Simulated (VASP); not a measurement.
# Rb2LiTiF6 (Fm-3m) in VASP: single point with PBEsol

Aim: the single point of Rb2LiTiF6 with PBEsol.

Everything below comes from runs of VASP 6.6.1. Logs are shortened: lines on timing, memory, paths and dates and some standing lists are left out, and cuts for length are marked.

### 1 The cell of the first run

Symmetry: Fm-3m, No. 225, cubic system. The conventional cell has a = 8.395 Å, b = 8.395 Å, c = 8.395 Å, α = 90.00°, β = 90.00°, γ = 90.00°. Within 3.9 Å of Rb (site symmetry -43m) lie 12 F at 2.97 Å and 4 Li at 3.64 Å and 4 Ti at 3.64 Å. Li (site symmetry m-3m) has 6 F at 2.19 Å within 2.9 Å. Within 2.7 Å of Ti (site symmetry m-3m) lie 6 F at 2.01 Å. F (site symmetry 4mm) has 1 Ti at 2.01 Å and 1 Li at 2.19 Å within 2.7 Å.

### 2 Single point, PBEsol

Contents of INCAR:

```
SYSTEM = Rb2LiTiF6
PREC     = Accurate       ! precision mode
ENCUT    = 520            ! plane-wave cutoff, eV
EDIFF    = 1E-6           ! SCF threshold, eV
ISMEAR   = 1              ! smearing method
SIGMA    = 0.1            ! smearing width, eV
LREAL    = .FALSE.        ! projectors in reciprocal space
LASPH    = .TRUE.         ! aspherical terms in the spheres
NELM     = 80             ! most SCF steps
ALGO     = Normal         ! electronic algorithm
ISIF     = 2              ! what is computed and relaxed
LWAVE    = .FALSE.        ! write WAVECAR
LCHARG   = .FALSE.        ! write CHGCAR
GGA      = PS             ! functional
NBANDS   = 48             ! bands
```

Contents of KPOINTS:

```
regular mesh
0
G
  5 5 5
  0 0 0
```

Contents of POSCAR:

```
Rb2LiTiF6
1.0
    0.0000000000      4.1977300000      4.1977300000
    4.1977300000      0.0000000000      4.1977300000
    4.1977300000      4.1977300000      0.0000000000
Rb Li Ti F
2 1 1 6
Direct
    0.2500000000      0.2500000000      0.2500000000
    0.7500000000      0.7500000000      0.7500000000
    0.5000000000      0.5000000000      0.5000000000
    0.0000000000      0.0000000000      0.0000000000
    0.2390500000      0.2390500000      0.7609500000
    0.2390500000      0.7609500000      0.7609500000
    0.7609500000      0.7609500000      0.2390500000
    0.2390500000      0.7609500000      0.2390500000
    0.7609500000      0.2390500000      0.7609500000
    0.7609500000      0.2390500000      0.2390500000
```

Potentials or basis: VASP PAW PBE potentials, release 64 (Rb_sv, Li_sv, Ti_sv, F).

Launch:

```bash
$ cat potpaw_PBE.64/Rb_sv/POTCAR potpaw_PBE.64/Li_sv/POTCAR potpaw_PBE.64/Ti_sv/POTCAR potpaw_PBE.64/F/POTCAR > POTCAR
$ mpirun -np 1 vasp_std > vasp.out
```

OUTCAR:

```text
SYSTEM = Rb2LiTiF6
   PREC = Accurate
   ENCUT = 520
   EDIFF = 1E-6
   ISMEAR = 1
   LREAL = .FALSE.
   LASPH = .TRUE.
   NELM = 80
   ISIF = 2
   GGA = PS

 ion  position               nearest neighbor table
   1  0.250  0.250  0.250-   7 2.97   9 2.97  10 2.97   6 2.97   7 2.97   8 2.97   5 2.97   6 2.97
                             9 2.97   5 2.97   8 2.97  10 2.97   3 3.64   4 3.64   4 3.64   4 3.64
   2  0.750  0.750  0.750-   6 2.97   7 2.97   9 2.97   7 2.97   8 2.97  10 2.97   5 2.97   9 2.97
                            10 2.97   5 2.97   6 2.97   8 2.97   4 3.64   3 3.64   3 3.64   4 3.64
   3  0.500  0.500  0.500-   5 2.19   6 2.19   7 2.19   8 2.19   9 2.19  10 2.19   1 3.64   1 3.64
                             1 3.64   2 3.64   1 3.64   2 3.64   2 3.64   2 3.64
   4  0.000  0.000  0.000-   5 2.01   6 2.01   7 2.01   8 2.01   9 2.01  10 2.01   2 3.64   2 3.64
                             1 3.64   2 3.64   2 3.64   1 3.64   1 3.64   1 3.64
   5  0.239  0.239  0.761-   4 2.01   3 2.19   1 2.97   2 2.97   2 2.97   1 2.97
   6  0.239  0.761  0.761-   4 2.01   3 2.19   2 2.97   2 2.97   1 2.97   1 2.97
   7  0.761  0.761  0.239-   4 2.01   3 2.19   2 2.97   2 2.97   1 2.97   1 2.97
   8  0.239  0.761  0.239-   4 2.01   3 2.19   1 2.97   2 2.97   2 2.97   1 2.97
   9  0.761  0.239  0.761-   4 2.01   3 2.19   2 2.97   2 2.97   1 2.97   1 2.97
  10  0.761  0.239  0.239-   4 2.01   3 2.19   1 2.97   2 2.97   2 2.97   1 2.97

  LATTYP: Found a face centered cubic cell.
 ALAT       =     8.3954600000

  Lattice vectors:

 A1 = (   0.0000000000,   4.1977300000,   4.1977300000)
 A2 = (   4.1977300000,   0.0000000000,   4.1977300000)
 A3 = (   4.1977300000,   4.1977300000,   0.0000000000)

Analysis of symmetry for initial positions (statically):
=====================================================================
 Subroutine PRICEL returns:
 Original cell was already a primitive cell.

 Routine SETGRP: Setting up the symmetry group for a
 face centered cubic supercell.

 Subroutine GETGRP returns: Found 48 space group operations
 (whereof 48 operations were pure point group operations)
 out of a pool of 48 trial point group operations.

The static configuration has the point symmetry O_h .

Analysis of symmetry for dynamics (positions and initial velocities):
=====================================================================
 Subroutine PRICEL returns:
 Original cell was already a primitive cell.

 Routine SETGRP: Setting up the symmetry group for a
 face centered cubic supercell.

 Subroutine GETGRP returns: Found 48 space group operations
 (whereof 48 operations were pure point group operations)
 out of a pool of 48 trial point group operations.

[... 113 lines left out ...]
   NUPDOWN=      -1.0000    fix difference up-down
   EMIN   =  10.00;   EMAX   =-10.00  energy-range for DOS
   EFERMI =   0.00;   METHOD = LEGACY
   ISMEAR =     1;   SIGMA  =   0.10  broadening in eV -4-tet -1-fermi 0-gaus
   EFERMI_NEDOS =   21; number of points for ismear=-14 and -15
   IALGO  =     38    algorithm
   IMIX   =      4    mixing-type and parameters
     AMIX     =   0.40;   BMIX     =  1.00
     AMIX_MAG =   1.60;   BMIX_MAG =  1.00
  volume/ion in A,a.u.               =      14.79        99.83
  Fermi-wavevector in a.u.,A,eV,Ry     =   1.305381  2.466813 23.184608  1.704021
  Thomas-Fermi vector in A             =   2.436254
   LORBIT       =      0    0 simple, 1 ext, 2 COOP (PROOUT), +10 PAW based schemes
   GGA     = PS    functional components
   LHFCALC =     F    Hartree Fock is set to
   AEXX    =    0.0000 exact exchange contribution
   IVDW    =     0    specifies the selected vdW correction
   LEPSILON=     F    determine dielectric tensor
   LRPA    =     F    only Hartree local field effects (RPA)
 non-spin polarized calculation
 Methfessel and Paxton  Order N= 1 SIGMA  =   0.10
  energy-cutoff  :      520.00
  volume of cell :      147.94
 maximum number of plane-waves:      4003
 NGX is ok and might be reduce to    48
   NGX = 23   NGY = 23   NGZ = 23

 number of electron      75.0000054 magnetization

 Free energy of the ion-electron system (eV)
  ---------------------------------------------------
  ext. energy  EPLUGINS =         0.00000000
  ---------------------------------------------------
  free energy    TOTEN  =       -54.54254433 eV

  energy without entropy =      -54.51266826  energy(sigma->0) =      -54.53258564

 E-fermi :   3.8123     XC(G=0):  -9.5156

 val. band max:        3.8016203528   @ k =   0.2000   0.2000   0.0000
 cond. band min:       3.8124043935   @ k =   0.2000   0.0000   0.0000
 fundamental gap:      0.0107840407
 Fermi energy:         3.8122989053

 k-point     1 :       0.0000    0.0000    0.0000
  band No.  band energies     occupation
      1     -55.1456      2.00000
      2     -42.9931      2.00000
      3     -31.5901      2.00000
      4     -31.5901      2.00000
      5     -31.5901      2.00000
      6     -24.0863      2.00000
[... 499 lines left out ...]
     47       9.2060      0.00000
     48       9.6520      0.00000

------------------------ aborting loop because EDIFF is reached ----------------------------------------

  FORCE on cell =-STRESS in cart. coord.  units (eV):
  Direction    XX          YY          ZZ          XY          YZ          ZX
  --------------------------------------------------------------------------------------
  -------------------------------------------------------------------------------------
  Total       -3.1710876     -3.1710876     -3.1710876      0.0000000      0.0000000      0.0000000
  in kB      -34.3435610    -34.3435610    -34.3435610      0.0000000      0.0000000      0.0000000
  external PRESSURE =     -34.3435610 kB  Pullay stress =       0.0000000 kB

 VOLUME and BASIS-vectors are now :
 -----------------------------------------------------------------------------
  energy-cutoff  :      520.00
  volume of cell :      147.94
      direct lattice vectors                 reciprocal lattice vectors
     0.000000000  4.197730000  4.197730000    -0.119111996  0.119111996  0.119111996
     4.197730000  0.000000000  4.197730000     0.119111996 -0.119111996  0.119111996
     4.197730000  4.197730000  0.000000000     0.119111996  0.119111996 -0.119111996

 POSITION                                       TOTAL-FORCE (eV/Angst)
 -----------------------------------------------------------------------------------
      2.09886      2.09886      2.09886         0.000000      0.000000      0.000000
      6.29659      6.29659      6.29659         0.000000      0.000000      0.000000
      4.19773      4.19773      4.19773         0.000000      0.000000      0.000000
      0.00000      0.00000      0.00000        -0.000000      0.000000      0.000000
      4.19773      4.19773      2.00693         0.000000      0.000000     -0.243108
      6.38853      4.19773      4.19773         0.243108      0.000000      0.000000
      4.19773      4.19773      6.38853         0.000000      0.000000      0.243108
      4.19773      2.00693      4.19773         0.000000     -0.243108      0.000000
      4.19773      6.38853      4.19773         0.000000      0.243108      0.000000
      2.00693      4.19773      4.19773        -0.243108      0.000000      0.000000
 -----------------------------------------------------------------------------------
    total drift:                                0.000000      0.000000      0.000000

  FREE ENERGIE OF THE ION-ELECTRON SYSTEM (eV)
  ---------------------------------------------------
  free  energy   TOTEN  =       -54.5425443254 eV

  energy  without entropy=      -54.5126682625  energy(sigma->0) =      -54.53258564
```

OSZICAR:

```text
N       E                     dE             d eps       ncg     rms          rms(c)
DAV:   1     0.748649280345E+03    0.74865E+03   -0.38654E+04   960   0.158E+03
DAV:   2     0.142910896995E+02   -0.73436E+03   -0.71090E+03  1152   0.424E+02
DAV:   3    -0.564504838460E+02   -0.70742E+02   -0.70305E+02  1240   0.137E+02
DAV:   4    -0.615355589561E+02   -0.50851E+01   -0.49474E+01  1640   0.278E+01
DAV:   5    -0.617100567405E+02   -0.17450E+00   -0.17404E+00  1352   0.399E+00    0.190E+01
DAV:   6    -0.551906746588E+02    0.65194E+01   -0.64168E+01  1256   0.524E+01    0.862E+00
DAV:   7    -0.545994833443E+02    0.59119E+00   -0.57377E+00  1184   0.182E+01    0.575E+00
DAV:   8    -0.545417334932E+02    0.57750E-01   -0.31084E-01  1256   0.312E+00    0.221E+00
DAV:   9    -0.545409838239E+02    0.74967E-03   -0.83408E-02  1288   0.156E+00    0.351E-01
DAV:  10    -0.545421760735E+02   -0.11922E-02   -0.84364E-03  1376   0.488E-01    0.100E-01
DAV:  11    -0.545425380520E+02   -0.36198E-03   -0.10354E-03  1224   0.166E-01    0.466E-02
DAV:  12    -0.545425266177E+02    0.11434E-04   -0.16774E-04  1352   0.652E-02    0.272E-02
DAV:  13    -0.545425438621E+02   -0.17244E-04   -0.30333E-05  1192   0.273E-02    0.113E-02
DAV:  14    -0.545425443254E+02   -0.46332E-06   -0.17557E-06   880   0.815E-03
   1 F= -.54542544E+02 E0= -.54532586E+02  d E =-.298761E-01
```

stdout:

```text
POSCAR found type information on POSCAR RbLiTiF
 POSCAR found :  4 types and      10 ions
 scaLAPACK will be used
 -----------------------------------------------------------------------------
|                                                                             |
|                                                                             |
|     You enforced a specific xc type in the INCAR file but a different       |
|     I HOPE YOU KNOW WHAT YOU ARE DOING!                                     |
|                                                                             |
 -----------------------------------------------------------------------------

 LDA part: xc-table for (Slater+PW92), standard interpolation
 POSCAR, INCAR and KPOINTS ok, starting setup
 FFT: planning ... GRIDC
 FFT: planning ... GRID_SOFT
 FFT: planning ... GRID
 WAVECAR not read
 entering main loop
```

Wall time 55 s (1 thread of Intel Xeon 6975P-C (Granite Rapids), shared host); peak memory 0.35 GiB.

Results:

| Property | Result |
| --- | --- |
| Free energy | -54.5425 eV |
| Largest force | 0.243 eV/Å |
| Band gap on the k mesh | zero (an odd number of electrons rules out a gap without spin polarisation) |

Forces in eV/Å, atoms in the order of the input:
```
Rb   0.000  0.000  0.000
Rb   0.000  0.000  0.000
Li   0.000  0.000  0.000
Ti   0.000  0.000  0.000
F    0.000  0.000 -0.243
F    0.243  0.000  0.000
F    0.000  0.000  0.243
F    0.000 -0.243  0.000
F    0.000  0.243  0.000
F   -0.243  0.000  0.000
```

Levels at points of the mesh, in eV from the Fermi level:
| k point | band 34 | band 35 | band 36 | band 37 | band 38 | band 39 | band 40 | band 41 |
| --- | --- | --- | --- | --- | --- | --- | --- | --- |
| (0.00, 0.00, 0.00) | -6.01 | -5.79 | -5.79 | -5.79 | -0.02 | -0.02 | -0.02 | 1.61 |

Caveat: the cutoff is under 1.25 times the usual one of these potentials, so pressure, stress and relaxed cells hold a basis-set (Pulay) error; the PAW data sets were made with another functional, which shifts forces and pressure a little; an odd number of electrons without spin polarisation forces a metal; a magnetic or distorted state may lie lower; semilocal functionals often make such compounds metallic where correlation or magnetic order opens a gap, which also shifts bond lengths.
